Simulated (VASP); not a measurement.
# WSe2: structure and properties in VASP

What structure and properties does r2SCAN + rVV10 give WSe2, and how near are they to the measured ones? The steps: relaxing cell and atoms (r2SCAN + rVV10), second relaxation, density, ELF and potential (r2SCAN + rVV10), bands along the symmetry lines (r2SCAN + rVV10), density of states (r2SCAN + rVV10), vibrations at Γ (r2SCAN + rVV10), volume scan with r2SCAN + rVV10, fit for r2SCAN + rVV10, optical spectrum (r2SCAN + rVV10), band structure (r2SCAN + rVV10 + SOC), band structure (HSE06) and bands along the symmetry lines (TB-mBJ). The start is a cell from a database of measured crystal structures.

Method: r2SCAN with rVV10; plane waves and PAW (W, Se), in the first sound run; inputs show where later runs differ, in VASP 6.6.1.

**What experiment says.**

“Pressure coefficients for direct optical transitions in MoS2, MoSe2, WS2, and WSe2 crystals and semiconductor to metal transitions” (2016, pmc:4877596) quotes from earlier work for WSe2, 2H (literature value): lattice constant c (c, literature experiment) 12.96 Å [literature value].

For WSe2, 2H (bulk layered crystal, photoexcited electrons in Q valleys), “Time-resolved XUV ARPES with tunable 24–33 eV laser pulses at 30 meV resolution” (2019, pmc:6684652) gives, by time-resolved ARPES, 1.59 eV pump and 30 eV probe: band gap (indirect gap, valence band maximum at Gamma to conduction band …) 1.3 eV [energy of photoexcited electrons at Q above the valence band top in a pumped sample …].

For WSe2, 2H (bulk WSe2, 300 K), “Unveiling the complex phonon nature and phonon cascades in 1L to 5L WSe2 using multiwavelength excitation Raman scattering” (2024, pmc:11325308) gives, by Raman spectroscopy, 488 nm: Raman mode (E2g interlayer shear mode) 24 cm⁻¹ [weak low-frequency line; resolution about 2 cm-1; scale calibrated on Si line at 520 cm-1]; Raman mode (E1g at Gamma) 176 cm⁻¹ [E1g is forbidden in backscattering geometry; resolution about 2 cm-1; scale calibrated on …]; Raman mode (overlapped E2g and A1g at Gamma) 250 cm⁻¹ [unresolved overlap of E2g and A1g; resolution about 2 cm-1; scale calibrated on Si line …].

The database entry behind the starting cell differs from later determinations by our own check (a about 0.2 % long), so it need not match the best structure at ambient conditions.

## (1) Starting point

Before any relaxation, the start is as follows. It takes space group P6_3/mmc (No. 194, hexagonal). The conventional cell has a = 3.290 Å, b = 3.290 Å, c = 12.970 Å, α = 90.00°, β = 90.00°, γ = 120.00°. Nearest to W lie 6 Se at 2.53 Å. Nearest to Se lie 3 W at 2.53 Å. Farther neighbours and most contacts between anions are not listed.

## (2) Relaxing cell and atoms (r2SCAN + rVV10)

Properties are meant for the cell that this level of theory prefers, so cell and atoms are relaxed first (ISIF = 3) until forces and stress are small; EDIFFG sets the threshold. r2SCAN adds the kinetic-energy density, costs more than a GGA and is run with LASPH. LUSE_VDW switches on a nonlocal correlation term for dispersion.

INCAR

```
SYSTEM = WSe2
PREC = Accurate
ENCUT = 400
EDIFF = 1E-06
NELM = 100
ISMEAR = 0
SIGMA = 0.05
LREAL = .FALSE.
ALGO = Normal
METAGGA = R2SCAN
LUSE_VDW = .TRUE.
IVDW_NL = 2
BPARAM = 11.95
CPARAM = 0.0093
LASPH = .TRUE.
NBANDS = 24
LORBIT = 11
LWAVE = .FALSE.
LCHARG = .FALSE.
KPAR = 4
IBRION = 2
NSW = 60
ISIF = 3
EDIFFG = -0.01
```

POSCAR

```
WSe2
1.0
    3.2900000000      0.0000000000      0.0000000000
   -1.6450000000      2.8492235785      0.0000000000
    0.0000000000      0.0000000000     12.9700000000
W Se
2 4
Direct
    0.3333333333      0.6666666667      0.2500000000
    0.6666666667      0.3333333333      0.7500000000
    0.3333333333      0.6666666667      0.6210000000
    0.6666666667      0.3333333333      0.1210000000
    0.3333333333      0.6666666667      0.8790000000
    0.6666666667      0.3333333333      0.3790000000
```

KPOINTS

```
Automatic mesh
0
Gamma
9 9 2
0 0 0
```

PAW data sets: W and Se (PBE family, release 64).

The run is started by

```console
> mpirun -np 4 vasp_std
```

Output:

```text
[banner, memory and clock lines left out]
running    4 mpi-ranks, on    1 nodes
 distrk:  each k-point on    1 cores,    4 groups
 distr:  one band on    1 cores,    1 groups

 POSCAR found type information on POSCAR W Se
 POSCAR found :  2 types and       6 ions
|                                                                             |
|               ----> ADVICE to this user running VASP <----                  |
|                                                                             |
|     You have switched on vdW-DFT.                                           |
|     This routine was written and supplied by Jiri Klimes. We recommend      |
|     that you carefully read and cite the following publications:            |
|       J. Klimes, D.R. Bowler, A. Michelides                                 |
|          J. Phys.: Cond Matt. 22 022201 (2010)                              |
|       J. Klimes, D.R. Bowler, A. Michelides                                 |
|          Phys. Rev. B. 83, 195131 (2011)                                    |
|     and references therein.                                                 |
|                                                                             |

|                                                                             |
|               ----> ADVICE to this user running VASP <----                  |
|                                                                             |
|     You enforced a specific xc type in the INCAR file but a different       |
|     [... a line on the potential file left out ...]
|     I HOPE YOU KNOW WHAT YOU ARE DOING!                                     |
|                                                                             |

 LDA part: xc-table for (None), standard interpolation
 POSCAR, INCAR and KPOINTS ok, starting setup
 FFT: planning ... GRIDC
 FFT: planning ... GRID_SOFT
 FFT: planning ... GRID
 WAVECAR not read
 entering main loop
       N       E                     dE             d eps       ncg     rms          rms(c)
Total rVV10 correction in eV:      0.7028746    50.8315464
Total rVV10 correction in eV:      0.7028746    50.8315464
Total rVV10 correction in eV:      0.7028746    50.8315464
Total rVV10 correction in eV:      0.7028746    50.8315464
DAV:   1     0.383287070028E+02    0.38329E+02   -0.13870E+04  1152   0.110E+03
DAV:   2    -0.155810521525E+03   -0.19414E+03   -0.18657E+03  1608   0.239E+02
DAV:   3    -0.168027557302E+03   -0.12217E+02   -0.12121E+02  1512   0.627E+01
DAV:   4    -0.168244879235E+03   -0.21732E+00   -0.21660E+00  1568   0.879E+00
DAV:   5    -0.168248626113E+03   -0.37469E-02   -0.37449E-02  1520   0.101E+00    0.290E+01
Total rVV10 correction in eV:      0.7039930    50.8315458
Total rVV10 correction in eV:      0.7039930    50.8315458
Total rVV10 correction in eV:      0.7039930    50.8315458
Total rVV10 correction in eV:      0.7039930    50.8315458
DAV:   6    -0.163310102320E+03    0.49385E+01   -0.10212E+01  1616   0.160E+01    0.123E+01
Total rVV10 correction in eV:      0.7033104    50.8315458
Total rVV10 correction in eV:      0.7033104    50.8315458
Total rVV10 correction in eV:      0.7033104    50.8315458
Total rVV10 correction in eV:      0.7033104    50.8315458
DAV:   7    -0.163203888220E+03    0.10621E+00   -0.49062E+00  1584   0.126E+01    0.915E+00
Total rVV10 correction in eV:      0.7102275    50.8315458
Total rVV10 correction in eV:      0.7102275    50.8315458
Total rVV10 correction in eV:      0.7102275    50.8315458
Total rVV10 correction in eV:      0.7102275    50.8315458
DAV:   8    -0.163012332322E+03    0.19156E+00   -0.73516E-01  1608   0.553E+00    0.936E-01
Total rVV10 correction in eV:      0.7130777    50.8315458
Total rVV10 correction in eV:      0.7130777    50.8315458
Total rVV10 correction in eV:      0.7130777    50.8315458
Total rVV10 correction in eV:      0.7130777    50.8315458
DAV:   9    -0.163014282417E+03   -0.19501E-02   -0.62574E-02  1456   0.151E+00    0.924E-01
Total rVV10 correction in eV:      0.7166247    50.8315458
Total rVV10 correction in eV:      0.7166247    50.8315458
Total rVV10 correction in eV:      0.7166247    50.8315458
Total rVV10 correction in eV:      0.7166247    50.8315458
DAV:  10    -0.163016492474E+03   -0.22101E-02   -0.12715E-02  1456   0.630E-01    0.251E-01
Total rVV10 correction in eV:      0.7163343    50.8315458
Total rVV10 correction in eV:      0.7163343    50.8315458
Total rVV10 correction in eV:      0.7163343    50.8315458
Total rVV10 correction in eV:      0.7163343    50.8315458
DAV:  11    -0.163016423835E+03    0.68639E-04   -0.74971E-04  1608   0.182E-01    0.380E-01
Total rVV10 correction in eV:      0.7170324    50.8315458
Total rVV10 correction in eV:      0.7170324    50.8315458
Total rVV10 correction in eV:      0.7170324    50.8315458
Total rVV10 correction in eV:      0.7170324    50.8315458
DAV:  12    -0.163016446266E+03   -0.22431E-04   -0.26979E-04  1624   0.111E-01    0.511E-02
Total rVV10 correction in eV:      0.7168803    50.8315458
Total rVV10 correction in eV:      0.7168803    50.8315458
Total rVV10 correction in eV:      0.7168803    50.8315458
Total rVV10 correction in eV:      0.7168803    50.8315458
DAV:  13    -0.163016452539E+03   -0.62731E-05   -0.30904E-05  1544   0.347E-02    0.305E-02
Total rVV10 correction in eV:      0.7168965    50.8315458
Total rVV10 correction in eV:      0.7168965    50.8315458
Total rVV10 correction in eV:      0.7168965    50.8315458
Total rVV10 correction in eV:      0.7168965    50.8315458
DAV:  14    -0.163016452418E+03    0.12042E-06   -0.35319E-06  1408   0.118E-02
Total rVV10 correction in eV:      0.7168952    50.8315458
Total rVV10 correction in eV:      0.7168952    50.8315458
Total rVV10 correction in eV:      0.7168952    50.8315458
Total rVV10 correction in eV:      0.7168952    50.8315458
Total rVV10 correction in eV:      0.7169080    50.8315458
Total rVV10 correction in eV:      0.7169080    50.8315458
Total rVV10 correction in eV:      0.7169080    50.8315458
Total rVV10 correction in eV:      0.7169080    50.8315458
   1 F= -.16301645E+03 E0= -.16301645E+03  d E =-.163016E+03
 curvature:   0.00 expect dE= 0.000E+00 dE for cont linesearch  0.000E+00
 trial: gam= 0.00000 g(F)=  0.415E-02 g(S)=  0.173E-02 ort = 0.000E+00 (trialstep = 0.100E+01)
 search vector abs. value=  0.589E-02
 bond charge predicted
       N       E                     dE             d eps       ncg     rms          rms(c)
Total rVV10 correction in eV:      0.7194053    50.8315458
Total rVV10 correction in eV:      0.7194053    50.8315458
Total rVV10 correction in eV:      0.7194053    50.8315458
Total rVV10 correction in eV:      0.7194053    50.8315458
DAV:   1    -0.163019875554E+03   -0.34230E-02   -0.24063E-01  1216   0.259E+00    0.215E-01
Total rVV10 correction in eV:      0.7204647    50.8315458
Total rVV10 correction in eV:      0.7204647    50.8315458
Total rVV10 correction in eV:      0.7204647    50.8315458
Total rVV10 correction in eV:      0.7204647    50.8315458
DAV:   2    -0.163019552050E+03    0.32350E-03   -0.12775E-02  1480   0.592E-01    0.116E-01
Total rVV10 correction in eV:      0.7208309    50.8315458
Total rVV10 correction in eV:      0.7208309    50.8315458
Total rVV10 correction in eV:      0.7208309    50.8315458
Total rVV10 correction in eV:      0.7208309    50.8315458
DAV:   3    -0.163019287492E+03    0.26456E-03   -0.10790E-03  1520   0.228E-01    0.140E-01
Total rVV10 correction in eV:      0.7209294    50.8315458
Total rVV10 correction in eV:      0.7209294    50.8315458
Total rVV10 correction in eV:      0.7209294    50.8315458
Total rVV10 correction in eV:      0.7209294    50.8315458
DAV:   4    -0.163019249713E+03    0.37779E-04   -0.83763E-05  1496   0.525E-02    0.102E-01
Total rVV10 correction in eV:      0.7211041    50.8315458
Total rVV10 correction in eV:      0.7211041    50.8315458
Total rVV10 correction in eV:      0.7211041    50.8315458
Total rVV10 correction in eV:      0.7211041    50.8315458
DAV:   5    -0.163019208088E+03    0.41625E-04   -0.20146E-04  1304   0.735E-02    0.482E-02
Total rVV10 correction in eV:      0.7209856    50.8315458
Total rVV10 correction in eV:      0.7209856    50.8315458
Total rVV10 correction in eV:      0.7209856    50.8315458
Total rVV10 correction in eV:      0.7209856    50.8315458
DAV:   6    -0.163019209583E+03   -0.14949E-05   -0.16239E-05  1608   0.230E-02    0.927E-03
Total rVV10 correction in eV:      0.7209973    50.8315458
Total rVV10 correction in eV:      0.7209973    50.8315458
Total rVV10 correction in eV:      0.7209973    50.8315458
Total rVV10 correction in eV:      0.7209973    50.8315458
DAV:   7    -0.163019209927E+03   -0.34409E-06   -0.33900E-07   904   0.388E-03
Total rVV10 correction in eV:      0.7209785    50.8315458
Total rVV10 correction in eV:      0.7209785    50.8315458
Total rVV10 correction in eV:      0.7209785    50.8315458
Total rVV10 correction in eV:      0.7209785    50.8315458
Total rVV10 correction in eV:      0.7209871    50.8315458
Total rVV10 correction in eV:      0.7209871    50.8315458
Total rVV10 correction in eV:      0.7209871    50.8315458
Total rVV10 correction in eV:      0.7209871    50.8315458
   2 F= -.16301921E+03 E0= -.16301921E+03  d E =-.275751E-02
[...]
3 F= -.16301922E+03 E0= -.16301922E+03  d E =-.276787E-02
[...]
4 F= -.16302020E+03 E0= -.16302020E+03  d E =-.976872E-03
[...]
5 F= -.16302043E+03 E0= -.16302043E+03  d E =-.121293E-02
[...]
6 F= -.16302237E+03 E0= -.16302237E+03  d E =-.193927E-02
[...]
7 F= -.16302449E+03 E0= -.16302449E+03  d E =-.405965E-02
[...]
8 F= -.16302370E+03 E0= -.16302370E+03  d E =0.791144E-03
 trial-energy change:    0.000791  1 .order    0.000735   -0.000584    0.002055
 step:   0.2786(harm=  0.3069)  dis= 0.00055  next Energy=  -163.024551 (dE=-0.583E-04)
 bond charge predicted
       N       E                     dE             d eps       ncg     rms          rms(c)
Total rVV10 correction in eV:      0.7412957    50.8315458
Total rVV10 correction in eV:      0.7412957    50.8315458
Total rVV10 correction in eV:      0.7412957    50.8315458
Total rVV10 correction in eV:      0.7412957    50.8315458
DAV:   1    -0.163025868196E+03   -0.21663E-02   -0.10963E-01  1160   0.167E+00    0.380E-01
Total rVV10 correction in eV:      0.7400637    50.8315459
Total rVV10 correction in eV:      0.7400637    50.8315459
Total rVV10 correction in eV:      0.7400637    50.8315459
Total rVV10 correction in eV:      0.7400637    50.8315459
DAV:   2    -0.163024918949E+03    0.94925E-03   -0.39704E-03  1200   0.406E-01    0.160E-01
Total rVV10 correction in eV:      0.7390326    50.8315459
Total rVV10 correction in eV:      0.7390326    50.8315459
Total rVV10 correction in eV:      0.7390326    50.8315459
Total rVV10 correction in eV:      0.7390326    50.8315459
DAV:   3    -0.163024567297E+03    0.35165E-03   -0.85157E-04  1296   0.138E-01    0.663E-02
Total rVV10 correction in eV:      0.7385049    50.8315459
Total rVV10 correction in eV:      0.7385049    50.8315459
Total rVV10 correction in eV:      0.7385049    50.8315459
Total rVV10 correction in eV:      0.7385049    50.8315459
DAV:   4    -0.163024533528E+03    0.33769E-04   -0.15647E-04  1424   0.601E-02    0.388E-02
Total rVV10 correction in eV:      0.7384365    50.8315459
Total rVV10 correction in eV:      0.7384365    50.8315459
Total rVV10 correction in eV:      0.7384365    50.8315459
Total rVV10 correction in eV:      0.7384365    50.8315459
DAV:   5    -0.163024542025E+03   -0.84970E-05   -0.90069E-06  1464   0.161E-02    0.119E-02
Total rVV10 correction in eV:      0.7382798    50.8315459
Total rVV10 correction in eV:      0.7382798    50.8315459
Total rVV10 correction in eV:      0.7382798    50.8315459
Total rVV10 correction in eV:      0.7382798    50.8315459
DAV:   6    -0.163024543603E+03   -0.15783E-05   -0.90471E-06  1312   0.144E-02    0.263E-03
Total rVV10 correction in eV:      0.7382686    50.8315459
Total rVV10 correction in eV:      0.7382686    50.8315459
Total rVV10 correction in eV:      0.7382686    50.8315459
Total rVV10 correction in eV:      0.7382686    50.8315459
DAV:   7    -0.163024543588E+03    0.15141E-07   -0.43385E-07   624   0.462E-03
Total rVV10 correction in eV:      0.7382571    50.8315459
Total rVV10 correction in eV:      0.7382571    50.8315459
Total rVV10 correction in eV:      0.7382571    50.8315459
Total rVV10 correction in eV:      0.7382571    50.8315459
Total rVV10 correction in eV:      0.7382623    50.8315459
Total rVV10 correction in eV:      0.7382623    50.8315459
Total rVV10 correction in eV:      0.7382623    50.8315459
Total rVV10 correction in eV:      0.7382623    50.8315459
   9 F= -.16302454E+03 E0= -.16302454E+03  d E =-.507194E-04
 curvature:  -0.52 expect dE=-0.160E-04 dE for cont linesearch -0.819E-07
 trial: gam=-0.08528 g(F)=  0.128E-07 g(S)=  0.307E-04 ort = 0.150E-04 (trialstep = 0.116E+01)
 search vector abs. value=  0.386E-04
 reached required accuracy - stopping structural energy minimisation
```

Wall time 12 min (4 MPI ranks of Intel Xeon 6975P-C (Granite Rapids), shared host); peak memory 1.8 GiB; 47 min of CPU time.

The logs omit lines about the potential files and the build; timing stands in the text.

(Continued in part 2 of 12.)

[Lines on the potential files, build, host, timing and source positions are cut from VASP's logs without a mark.]

[Logs are printed without paths, hosts, clocks, repeated set-up lines and the standing remarks that a program may print on its own settings, such as how far it seeks lower states.]

[Hosts, paths, dates, database ids (printed as entryN), source tags and the programs' standing remarks are cut or masked in the printed files.]

[A measured line is paired with the nearest computed mode of its activity, which favours agreement.]

[In band tables of VASP the shares of atoms and orbitals are scaled to a sum of 1 inside the atoms' spheres.]
